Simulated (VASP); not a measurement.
# HfS2: the band gap up a ladder of functionals, part 4 of 6

How far up the ladder of functionals must one climb to get the gap of HfS2 right? LASPH is on for some levels and off for others; the table marks which. The start is a computed cell from the Materials Project.

VASP 6.6.1, plane waves and PAW; the level of theory is named at each step.

So far, least gap on mesh and path (eV): step 2 (bands, level LDA, k 4×4×3) 1.00; step 4 (bands, level PBE, k 4×4×3) 1.17; step 5 (bands, level TB-mBJ, k 4×4×3) 1.99; step 7 (bands, level HSE06, k 4×4×3) 2.00; step 8 (bands, level PBE0, k 4×4×3) 2.68.

## (9) Dielectric constant for the exchange share

This step: PBE; plane waves and PAW (Hf_pv, S) (VASP 6.6.1).

The share of exact exchange of the next level is the inverse of the dielectric constant, which this PBE response run supplies.

INCAR

```
SYSTEM = HfS2
PREC = Accurate
ENCUT = 400
EDIFF = 1E-08
NELM = 100
ISMEAR = 0
SIGMA = 0.01
LREAL = .FALSE.
ALGO = Normal
GGA = PE
NBANDS = 17
LORBIT = 11
LWAVE = .FALSE.
LCHARG = .FALSE.
KPAR = 4
LEPSILON = .TRUE.
```

POSCAR

```
HfS2
1.0
    3.6396641800      0.0000000000      0.0000000000
   -1.8198320900      3.1520416411      0.0000000000
    0.0000000000      0.0000000000      6.0555624700
Hf S
1 2
Direct
    0.0000000000      0.0000000000      0.0000000000
    0.6666666700      0.3333333300      0.7639520500
    0.3333333300      0.6666666700      0.2360479500
```

KPOINTS

```
Automatic mesh
0
Gamma
10 10 5
0 0 0
```

The projector-augmented-wave data sets are Hf_pv and S (PBE family, release 64).

On the command line:

```sh
$ mpirun -np 4 vasp_std
```

Numbers of over 12 decimals in the logs are rounded to 6 here.

The log of the run:

```text
[... set-up lines as in an earlier step ...]
 entering main loop
       N       E                     dE             d eps       ncg     rms          rms(c)
DAV:   1     0.797521744684E+02    0.79752E+02   -0.96618E+03  2012   0.930E+02
DAV:   2    -0.200624300232E+02   -0.99815E+02   -0.97460E+02  2579   0.218E+02
DAV:   3    -0.246854040299E+02   -0.46230E+01   -0.46092E+01  2726   0.426E+01
DAV:   4    -0.247417479743E+02   -0.56344E-01   -0.56321E-01  2771   0.546E+00
DAV:   5    -0.247429484227E+02   -0.12004E-02   -0.12003E-02  2837   0.724E-01    0.493E+01
DAV:   6    -0.230061912894E+02    0.17368E+01   -0.47626E+00  2299   0.106E+01    0.367E+01
DAV:   7    -0.229717887742E+02    0.34403E-01   -0.17181E+00  2666   0.753E+00    0.351E+00
DAV:   8    -0.229091174667E+02    0.62671E-01   -0.29787E-01  2336   0.305E+00    0.178E+00
DAV:   9    -0.229064148766E+02    0.27026E-02   -0.26910E-02  2674   0.100E+00    0.773E-01
DAV:  10    -0.229065416816E+02   -0.12680E-03   -0.30195E-03  2456   0.291E-01    0.326E-01
DAV:  11    -0.229066119485E+02   -0.70267E-04   -0.12745E-04  2698   0.793E-02    0.163E-01
DAV:  12    -0.229066133622E+02   -0.14137E-05   -0.29100E-05  2441   0.295E-02    0.295E-02
DAV:  13    -0.229066163139E+02   -0.29517E-05   -0.71089E-06  2545   0.151E-02    0.103E-02
DAV:  14    -0.229066165964E+02   -0.28249E-06   -0.81998E-07  2651   0.569E-03    0.461E-03
DAV:  15    -0.229066166600E+02   -0.63686E-07   -0.39861E-08  2685   0.113E-03    0.155E-03
DAV:  16    -0.229066166812E+02   -0.21119E-07   -0.34243E-08  2353   0.103E-03    0.150E-03
DAV:  17    -0.229066166651E+02    0.16101E-07   -0.15064E-09  1825   0.191E-04    0.835E-04
DAV:  18    -0.229066166691E+02   -0.40266E-08   -0.49181E-10  1175   0.136E-04
   1 F= -.22906617E+02 E0= -.22906617E+02  d E =-.619046E-93
 Linear response reoptimize wavefunctions to high precision
DAV:   1    -0.229066166730E+02   -0.38883E-08   -0.66106E-11  1370   0.563E-05
DAV:   2    -0.229066166730E+02   -0.29559E-11   -0.68926E-12  1163   0.206E-05
 Linear response G [H, r] |phi>, progress :
  Direction:   1
       N       E                     dE             d eps       ncg     rms
RMM:   1    -0.762672342543E+02   -0.76267E+02    0.12628E+03  2480   0.221E+02
RMM:   2    -0.886580904190E+02   -0.12391E+02   -0.63180E+01  3934   0.375E+01
RMM:   3    -0.889197156228E+02   -0.26163E+00   -0.45231E+00  4099   0.989E+00
RMM:   4    -0.888960212926E+02    0.23694E-01   -0.31709E-01  4229   0.266E+00
RMM:   5    -0.888956190387E+02    0.40225E-03   -0.42872E-02  4539   0.770E-01
RMM:   6    -0.888956805496E+02   -0.61511E-04   -0.39663E-03  4381   0.210E-01
RMM:   7    -0.888957229266E+02   -0.42377E-04    0.60795E-04  4475   0.654E-02
RMM:   8    -0.888957249862E+02   -0.20596E-05   -0.61305E-04  4479   0.215E-02
RMM:   9    -0.888957254510E+02   -0.46485E-06    0.11044E-04  4435   0.972E-03
RMM:  10    -0.888957255472E+02   -0.96180E-07    0.11070E-04  4267   0.653E-03
RMM:  11    -0.888957257224E+02   -0.17524E-06    0.11295E-04  4190   0.565E-03
RMM:  12    -0.888957256722E+02    0.50217E-07    0.66417E-05  4035   0.542E-03
RMM:  13    -0.888957256964E+02   -0.24211E-07    0.10754E-04  3867   0.535E-03
RMM:  14    -0.888957257057E+02   -0.92812E-08    0.61480E-05  3750   0.533E-03
 Linear response G [H, r] |phi>, progress :
  Direction:   2
       N       E                     dE             d eps       ncg     rms
RMM:   1    -0.754151361426E+02   -0.75415E+02    0.11763E+03  2475   0.216E+02
RMM:   2    -0.888525408805E+02   -0.13437E+02   -0.61603E+01  3949   0.372E+01
RMM:   3    -0.890457712805E+02   -0.19323E+00   -0.46038E+00  4163   0.989E+00
RMM:   4    -0.890244278891E+02    0.21343E-01   -0.29658E-01  4225   0.261E+00
RMM:   5    -0.890249059083E+02   -0.47802E-03   -0.42263E-02  4493   0.764E-01
RMM:   6    -0.890250644597E+02   -0.15855E-03   -0.38931E-03  4334   0.211E-01
RMM:   7    -0.890251025445E+02   -0.38085E-04   -0.22745E-04  4433   0.610E-02
RMM:   8    -0.890251057934E+02   -0.32489E-05    0.35846E-04  4426   0.187E-02
RMM:   9    -0.890251071376E+02   -0.13442E-05   -0.48425E-05  4436   0.806E-03
RMM:  10    -0.890251077199E+02   -0.58224E-06   -0.64656E-05  4239   0.514E-03
RMM:  11    -0.890251076176E+02    0.10224E-06    0.34603E-05  4151   0.438E-03
RMM:  12    -0.890251074645E+02    0.15311E-06   -0.15471E-05  4036   0.418E-03
RMM:  13    -0.890251075707E+02   -0.10615E-06   -0.48021E-05  3895   0.413E-03
RMM:  14    -0.890251077314E+02   -0.16076E-06   -0.22577E-04  3785   0.411E-03
 Linear response G [H, r] |phi>, progress :
  Direction:   3
       N       E                     dE             d eps       ncg     rms
RMM:   1    -0.743507257012E+02   -0.74351E+02    0.11707E+03  2599   0.213E+02
RMM:   2    -0.887797779355E+02   -0.14429E+02   -0.53444E+01  3914   0.356E+01
RMM:   3    -0.890227531773E+02   -0.24298E+00   -0.43624E+00  4078   0.970E+00
RMM:   4    -0.890100483090E+02    0.12705E-01   -0.27192E-01  4259   0.252E+00
RMM:   5    -0.890108417648E+02   -0.79346E-03   -0.40270E-02  4480   0.748E-01
RMM:   6    -0.890109262208E+02   -0.84456E-04   -0.31304E-03  4297   0.194E-01
RMM:   7    -0.890109537077E+02   -0.27487E-04   -0.35731E-04  4362   0.560E-02
RMM:   8    -0.890109547943E+02   -0.10865E-05   -0.21382E-06  4389   0.180E-02
RMM:   9    -0.890109550036E+02   -0.20936E-06   -0.33434E-04  4360   0.795E-03
RMM:  10    -0.890109550997E+02   -0.96056E-07   -0.21303E-05  4204   0.523E-03
RMM:  11    -0.890109550104E+02    0.89241E-07   -0.13048E-05  4019   0.456E-03
RMM:  12    -0.890109550944E+02   -0.83940E-07   -0.14417E-05  3873   0.441E-03
RMM:  13    -0.890109550311E+02    0.63312E-07   -0.16821E-04  3708   0.438E-03
RMM:  14    -0.890109551162E+02   -0.85096E-07   -0.22409E-04  3667   0.439E-03
 Linear response to external field (no local field effect), progress :
  Direction:   1
       N       E                     dE             d eps       ncg     rms          rms(c)
RMM:   1    -0.170860931737E+01   -0.17086E+01   -0.10062E+01  4453   0.569E+00
RMM:   2    -0.181699648227E+01   -0.10839E+00   -0.54014E-02  3405   0.955E-01
RMM:   3    -0.181852603488E+01   -0.15296E-02   -0.33635E-03  3360   0.148E-01
RMM:   4    -0.181863099602E+01   -0.10496E-03   -0.24181E-04  3644   0.356E-02
RMM:   5    -0.181863699256E+01   -0.59965E-05   -0.21290E-05  3658   0.877E-03
RMM:   6    -0.181863768104E+01   -0.68848E-06   -0.32125E-06  3706   0.253E-03
RMM:   7    -0.181863772829E+01   -0.47242E-07   -0.24378E-07  3313   0.957E-04
RMM:   8    -0.181863773248E+01   -0.41904E-08    0.44891E-07  2972   0.562E-04
RMM:   9    -0.181863773342E+01   -0.93794E-09   -0.54174E-06  2823   0.467E-04
[...]
dielectric tensor                  component  1 :    10.474    -2.010     0.227
 Linear response to external field (no local field effect), progress :
  Direction:   2
       N       E                     dE             d eps       ncg     rms          rms(c)
RMM:   1    -0.172554343698E+01   -0.17255E+01   -0.10181E+01  4443   0.576E+00
RMM:   2    -0.182780431813E+01   -0.10226E+00   -0.54533E-02  3484   0.983E-01
RMM:   3    -0.182930874296E+01   -0.15044E-02   -0.34701E-03  3390   0.153E-01
RMM:   4    -0.182940657883E+01   -0.97836E-04   -0.23704E-04  3679   0.370E-02
RMM:   5    -0.182941316254E+01   -0.65837E-05   -0.22717E-05  3698   0.935E-03
RMM:   6    -0.182941371631E+01   -0.55377E-06   -0.24122E-06  3735   0.263E-03
RMM:   7    -0.182941373801E+01   -0.21696E-07   -0.57812E-07  3405   0.936E-04
RMM:   8    -0.182941375109E+01   -0.13088E-07    0.17702E-07  3054   0.484E-04
RMM:   9    -0.182941374906E+01    0.20384E-08    0.14739E-06  2887   0.370E-04
RMM:  10    -0.182941374802E+01    0.10405E-08    0.46069E-07  2800   0.345E-04
RMM:  11    -0.182941374771E+01    0.30441E-09    0.81227E-07  2630   0.339E-04
RMM:  12    -0.182941374649E+01    0.12196E-08   -0.13022E-07  2496   0.338E-04
 change of polarisation eV/A/(eV/A) component  2 :    -0.772     3.659    -0.311
 dielectric tensor                  component  2 :    -2.010    10.530    -0.809
 Linear response to external field (no local field effect), progress :
  Direction:   3
       N       E                     dE             d eps       ncg     rms          rms(c)
RMM:   1    -0.108677225177E+01   -0.10868E+01   -0.51946E+00  4374   0.533E+00
RMM:   2    -0.116154445907E+01   -0.74772E-01   -0.24255E-02  3451   0.852E-01
RMM:   3    -0.116209300509E+01   -0.54855E-03   -0.12675E-03  3462   0.130E-01
RMM:   4    -0.116212388805E+01   -0.30883E-04   -0.81874E-05  3723   0.307E-02
RMM:   5    -0.116212593703E+01   -0.20490E-05   -0.82937E-06  3775   0.754E-03
RMM:   6    -0.116212613214E+01   -0.19511E-06   -0.12762E-06  3836   0.203E-03
RMM:   7    -0.116212614843E+01   -0.16293E-07   -0.49101E-07  3469   0.779E-04
RMM:   8    -0.116212615112E+01   -0.26884E-08   -0.27978E-07  3132   0.460E-04
RMM:   9    -0.116212614874E+01    0.23766E-08   -0.13784E-06  2860   0.386E-04
RMM:  10    -0.116212615007E+01   -0.13307E-08    0.30819E-07  2709   0.370E-04
RMM:  11    -0.116212614274E+01    0.73330E-08    0.16607E-07  2569   0.367E-04
RMM:  12    -0.116212614122E+01    0.15186E-08    0.60538E-07  2418   0.367E-04
 change of polarisation eV/A/(eV/A) component  3 :     0.087    -0.311     2.324
 dielectric tensor                  component  3 :     0.227    -0.809     7.054
 Linear response to external field, progress :
  Direction:   1
       N       E                     dE             d eps       ncg     rms          rms(c)
RMM:   1    -0.171540997283E+01   -0.17154E+01   -0.10104E+01 10804   0.572E+00
RMM:   2    -0.182242754324E+01   -0.10702E+00   -0.53842E-02  8320   0.972E-01    0.275E+00
RMM:   3    -0.172658205150E+01    0.95845E-01   -0.18855E-01  8526   0.177E+00    0.160E+00
RMM:   4    -0.177099297947E+01   -0.44411E-01   -0.13305E-01  8855   0.157E+00    0.567E-01
RMM:   5    -0.179639425514E+01   -0.25401E-01   -0.47568E-03  8701   0.415E-01    0.971E-02
RMM:   6    -0.180224484021E+01   -0.58506E-02   -0.41279E-04  8741   0.111E-01    0.585E-02
RMM:   7    -0.180592176817E+01   -0.36769E-02   -0.58200E-05  8488   0.462E-02    0.156E-02
RMM:   8    -0.180602185371E+01   -0.10009E-03   -0.31950E-05  8519   0.235E-02    0.720E-03
RMM:   9    -0.180605544623E+01   -0.33593E-04   -0.20171E-05  8736   0.113E-02    0.140E-03
RMM:  10    -0.180605407910E+01    0.13671E-05   -0.76876E-06  9393   0.299E-03    0.113E-03
RMM:  11    -0.180606012902E+01   -0.60499E-05   -0.24222E-06  9492   0.105E-03    0.532E-04
RMM:  12    -0.180605439228E+01    0.57367E-05    0.72095E-08  9170   0.553E-04    0.335E-04
RMM:  13    -0.180605190398E+01    0.24883E-05    0.41646E-07  8527   0.427E-04    0.732E-05
RMM:  14    -0.180605115683E+01    0.74715E-06    0.62656E-07  7638   0.399E-04    0.408E-05
RMM:  15    -0.180605117163E+01   -0.14802E-07    0.52147E-07  6359   0.386E-04    0.205E-05
RMM:  16    -0.180605117735E+01   -0.57152E-08    0.58701E-07  6218   0.385E-04    0.381E-06
 change of polarisation eV/A/(eV/A) component  1 :     3.394    -0.622     0.105
 dielectric tensor                  component  1 :     9.841    -1.619     0.274
 Linear response to external field, progress :
  Direction:   2
       N       E                     dE             d eps       ncg     rms          rms(c)
RMM:   1    -0.171689298928E+01   -0.17169E+01   -0.10119E+01 10805   0.570E+00
RMM:   2    -0.182238456354E+01   -0.10549E+00   -0.54982E-02  8397   0.965E-01    0.275E+00
RMM:   3    -0.172668387443E+01    0.95701E-01   -0.18974E-01  8489   0.177E+00    0.160E+00
RMM:   4    -0.177109052577E+01   -0.44407E-01   -0.13451E-01  8915   0.158E+00    0.570E-01
RMM:   5    -0.179647002434E+01   -0.25379E-01   -0.49371E-03  8673   0.417E-01    0.963E-02
RMM:   6    -0.180213971313E+01   -0.56697E-02   -0.40258E-04  8792   0.112E-01    0.591E-02
RMM:   7    -0.180588979731E+01   -0.37501E-02   -0.26376E-05  8501   0.470E-02    0.159E-02
RMM:   8    -0.180600734515E+01   -0.11755E-03   -0.15107E-05  8552   0.254E-02    0.778E-03
RMM:   9    -0.180605651739E+01   -0.49172E-04    0.26931E-05  8751   0.109E-02    0.121E-03
RMM:  10    -0.180604443838E+01    0.12079E-04    0.59758E-07  9552   0.330E-03    0.141E-03
RMM:  11    -0.180605681292E+01   -0.12375E-04    0.20827E-06  9060   0.129E-03    0.435E-04
RMM:  12    -0.180605301511E+01    0.37978E-05   -0.10859E-07  9165   0.568E-04    0.422E-04
RMM:  13    -0.180605243402E+01    0.58110E-06    0.39930E-07  8572   0.425E-04    0.136E-04
RMM:  14    -0.180605038535E+01    0.20487E-05    0.39921E-08  9240   0.431E-04    0.316E-05
RMM:  15    -0.180605035100E+01    0.34351E-07    0.63911E-08  6654   0.378E-04    0.256E-05
RMM:  16    -0.180605026720E+01    0.83797E-07    0.14438E-07  6317   0.374E-04    0.627E-06
 change of polarisation eV/A/(eV/A) component  2 :    -0.624     3.394    -0.000
 dielectric tensor                  component  2 :    -1.624     9.841    -0.000
 Linear response to external field, progress :
  Direction:   3
       N       E                     dE             d eps       ncg     rms          rms(c)
RMM:   1    -0.108677225177E+01   -0.10868E+01   -0.51946E+00  4374   0.533E+00
RMM:   2    -0.116154445907E+01   -0.74772E-01   -0.24255E-02  3451   0.852E-01    0.346E+00
RMM:   3    -0.723754058676E+00    0.43779E+00   -0.77471E-01  3341   0.307E+00    0.945E-01
RMM:   4    -0.717073424502E+00    0.66806E-02   -0.70658E-02  3656   0.106E+00    0.611E-01
RMM:   5    -0.733571265499E+00   -0.16498E-01   -0.12971E-02  3387   0.563E-01    0.234E-01
RMM:   6    -0.739295353603E+00   -0.57241E-02   -0.11108E-03  3720   0.155E-01    0.187E-01
RMM:   7    -0.745498094780E+00   -0.62027E-02   -0.56095E-04  3316   0.134E-01    0.367E-02
RMM:   8    -0.746112944763E+00   -0.61485E-03   -0.38632E-05  3631   0.337E-02    0.201E-02
RMM:   9    -0.746392935105E+00   -0.27999E-03   -0.16759E-05  3504   0.213E-02    0.442E-03
RMM:  10    -0.746424484564E+00   -0.31549E-04   -0.19307E-06  3698   0.516E-03    0.366E-03
RMM:  11    -0.746456987284E+00   -0.32503E-04   -0.22121E-06  3659   0.173E-03    0.221E-03
RMM:  12    -0.746448431297E+00    0.85560E-05   -0.73497E-06  3634   0.114E-03    0.593E-04
RMM:  13    -0.746444880774E+00    0.35505E-05   -0.17347E-06  3799   0.489E-04    0.201E-04
RMM:  14    -0.746443366332E+00    0.15144E-05   -0.26482E-08  3253   0.262E-04    0.925E-05
RMM:  15    -0.746443680802E+00   -0.31447E-06   -0.38055E-06  2587   0.216E-04    0.360E-05
RMM:  16    -0.746443488485E+00    0.19232E-06   -0.44089E-07  2212   0.208E-04    0.271E-05
RMM:  17    -0.746443597434E+00   -0.10895E-06   -0.23240E-06  2004   0.204E-04    0.551E-06
 change of polarisation eV/A/(eV/A) component  3 :    -0.003    -0.233     1.362
 dielectric tensor                  component  3 :    -0.009    -0.606     4.546
 Born effective charges drift removed
```

Run time: 3.2 min. Hardware: 4 MPI ranks of AMD EPYC 7R43, shared host; peak memory 1.5 GiB; 13 min of CPU time.

From OUTCAR (step 9):

```text
   k-points           NKPTS =     58   k-points in BZ     NKDIM =     58   number of bands    NBANDS=     17

   NELECT =      22.0000    total number of electrons

  Total        0.4167240      0.4167240      0.8407451      0.0000000      0.0000000      0.0000000
  in kB        9.6106184      9.6106184     19.3895246      0.0000000      0.0000000      0.0000000
  external PRESSURE =      12.8702538 kB  Pullay stress =       0.0000000 kB

 POSITION                                       TOTAL-FORCE (eV/Angst)
 -----------------------------------------------------------------------------------
      0.00000      0.00000      0.00000        -0.000000      0.000000      0.000000
      1.81983      1.05068      4.62616         0.000000      0.000000     -0.151284
     -0.00000      2.10136      1.42940         0.000000     -0.000000      0.151284
 -----------------------------------------------------------------------------------
    total drift:                               -0.000000     -0.000000      0.000000

 MACROSCOPIC STATIC DIELECTRIC TENSOR (including local field effects in DFT)
 ------------------------------------------------------
           9.840975     0.000000     0.000000
           0.000000     9.840975     0.000000
          -0.000000    -0.000000     4.546458
 ------------------------------------------------------

 PIEZOELECTRIC TENSOR (including local field effects)  for field in x, y, z        (C/m^2)
          XX          YY          ZZ          XY          YZ          ZX
  --------------------------------------------------------------------------------
  x     0.00000     0.00000     0.00000     0.00000     0.00000     0.00000
  y     0.00000     0.00000     0.00000     0.00000     0.00000     0.00000
  z     0.00000     0.00000     0.00000     0.00000     0.00000     0.00000

 BORN EFFECTIVE CHARGES (including local field effects) (in |e|, cummulative output)
 ---------------------------------------------------------------------------------
 ion    1
    1     6.76734     0.00000     0.00000
    2     0.00000     6.76734     0.00000
    3     0.00000     0.00000     1.73222
 ion    2
    1    -3.38367     0.00000     0.00000
    2     0.00000    -3.38367     0.00000
    3     0.00000     0.00000    -0.86611
 ion    3
    1    -3.38367     0.00000     0.00000
    2     0.00000    -3.38367     0.00000
    3     0.00000     0.00000    -0.86611

[... 6 parts as in an earlier step ...]

[... 4 further parts left out ...]
```

Energies printed during the response cycles are not total energies of the cell. The dielectric response converges more slowly with the mesh than energies do, so tensor and charges may still move on a finer one.

Numbers from this step:

```yaml
irreducible_k_points: 58
fermi_energy: 3.000 eV
pressure: 1.287 GPa
valence_top_at_k: 0.1, 0, 0
conduction_bottom_at_k: 0.5, 0, 0.4
least_direct_gap_at_k: 0, 0.3, 0.2
gap_on_the_k_mesh: 1.222 eV
least_direct_gap_on_the_k_mesh: 1.963 eV
```

Electronic dielectric tensor with local fields:

```
9.84 0.00 0.00
0.00 9.84 0.00
0.00 0.00 4.55
```

Born effective charge (e), principal values of the symmetric part by kind of site:

```tsv
atom	atoms with these values	low	middle	high	mean
Hf1	1	1.73	6.77	6.77	5.09
S2	2	-3.38	-3.38	-0.87	-2.54
```

In full for S2:

```
-3.38  0.00  0.00
 0.00 -3.38  0.00
 0.00  0.00 -0.87
```

Force by atom:

```tsv
atom	x (eV/Å)	y (eV/Å)	z (eV/Å)	size
Hf1	0.000	0.000	0.000	0.000
S2	0.000	0.000	-0.151	0.151
S3	0.000	0.000	0.151	0.151
```

The Born charges sum to zero; the printed set may have that rule imposed, so this is no test.

(Part 4 of 6 ends here.)

[Lines on the potential files, build, host, timing and source positions are cut from VASP's logs without a mark.]

[Logs are printed without paths, hosts, clocks, repeated set-up lines and the standing remarks that a program may print on its own settings, such as how far it seeks lower states.]

[Hosts, paths, dates, database ids (printed as entryN), source tags and the programs' standing remarks are cut or masked in the printed files.]

[A measured line is paired with the nearest computed mode of its activity, which favours agreement.]

[In band tables of VASP the shares of atoms and orbitals are scaled to a sum of 1 inside the atoms' spheres.]
